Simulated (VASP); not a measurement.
## RbMgF₃ in VASP 6.6.1, single-point calculation

INCAR

```
ENCUT = 520
NSW = 0
LWAVE = .FALSE.
NELM = 69
IBRION = -1
ISIF = 2
ISMEAR = -1
PREC = Single
LCHARG = .FALSE.
LREAL = .FALSE.
NBANDS = 24
SIGMA = 0.02
GGA = PE
EDIFF = 1E-7
LASPH = .TRUE.
```

KPOINTS

```
KPOINTS created by Atomic Simulation Environment
0
Gamma
6 6 6
0 0 0
```

POSCAR

```
Rb Mg F
 1.0000000000000000
     4.0593820841154784    0.0000000000000000    0.0000000000000000
    -0.0000000000000000    4.0593820841154784   -0.0000000000000000
     0.0000000000000000   -0.0000000000000000    4.0593820841154784
 Rb  Mg  F
   1   1   3
Cartesian
 -0.0000000000000000  0.0000000000000000  0.0000000000000000
  2.0296910420577392  2.0296910420577392  2.0296910420577392
 -0.0000000000000000  2.0296910420577392  2.0296910420577392
  2.0296910420577392 -0.0000000000000000  2.0296910420577392
  2.0296910420577392  2.0296910420577392  0.0000000000000000
```

The recommended PBE PAW datasets give the neutral cell 32 valence electrons.

Command

```
mpirun -np 1 vasp_std
```

Question: Predict the outcome of this run.

Answer: It converged. Results: gap between bands v and c on the k mesh 7.31 eV; least direct gap on the k mesh 7.48 eV; pressure 3.4 GPa. Band v is the last that the valence electrons fill when counted band by band, and c is the next.

OSZICAR

```
N       E                     dE             d eps       ncg     rms          rms(c)
DAV:   1     0.177569457565E+03    0.17757E+03   -0.17399E+04   960   0.128E+03
DAV:   2    -0.175747089368E+02   -0.19514E+03   -0.18882E+03  1288   0.282E+02
DAV:   3    -0.262137755216E+02   -0.86391E+01   -0.86149E+01  1280   0.570E+01
DAV:   4    -0.263821329072E+02   -0.16836E+00   -0.16835E+00  1272   0.687E+00
DAV:   5    -0.263837118597E+02   -0.15790E-02   -0.15789E-02  1280   0.522E-01    0.933E+00
DAV:   6    -0.240808353564E+02    0.23029E+01   -0.70255E+00  1136   0.227E+01    0.480E+00
DAV:   7    -0.240983578219E+02   -0.17522E-01   -0.49340E-01  1088   0.412E+00    0.242E+00
DAV:   8    -0.240968044268E+02    0.15534E-02   -0.56435E-02  1184   0.213E+00    0.641E-01
DAV:   9    -0.240976739076E+02   -0.86948E-03   -0.12258E-02  1176   0.837E-01    0.133E-01
DAV:  10    -0.240981204330E+02   -0.44653E-03   -0.99288E-04  1088   0.209E-01    0.311E-02
DAV:  11    -0.240981311294E+02   -0.10696E-04   -0.29875E-05  1328   0.348E-02    0.215E-02
DAV:  12    -0.240981338415E+02   -0.27121E-05   -0.63340E-06  1024   0.200E-02    0.320E-03
DAV:  13    -0.240981343290E+02   -0.48743E-06   -0.71234E-07  1200   0.568E-03    0.365E-04
DAV:  14    -0.240981343844E+02   -0.55430E-07   -0.18794E-08   800   0.103E-03
   1 F= -.24098134E+02 E0= -.24098134E+02  d E =-.856404E-11
```

On sound settings PBE gives a gap of 7.31 eV on its mesh and a pressure of 3.4 GPa for the intended cell.

Cost: the VASP run behind this (5 atoms in its input) took 24 s (wall time) on one MPI rank of Intel Xeon Platinum 8488C. The host was shared, so the time is rough.
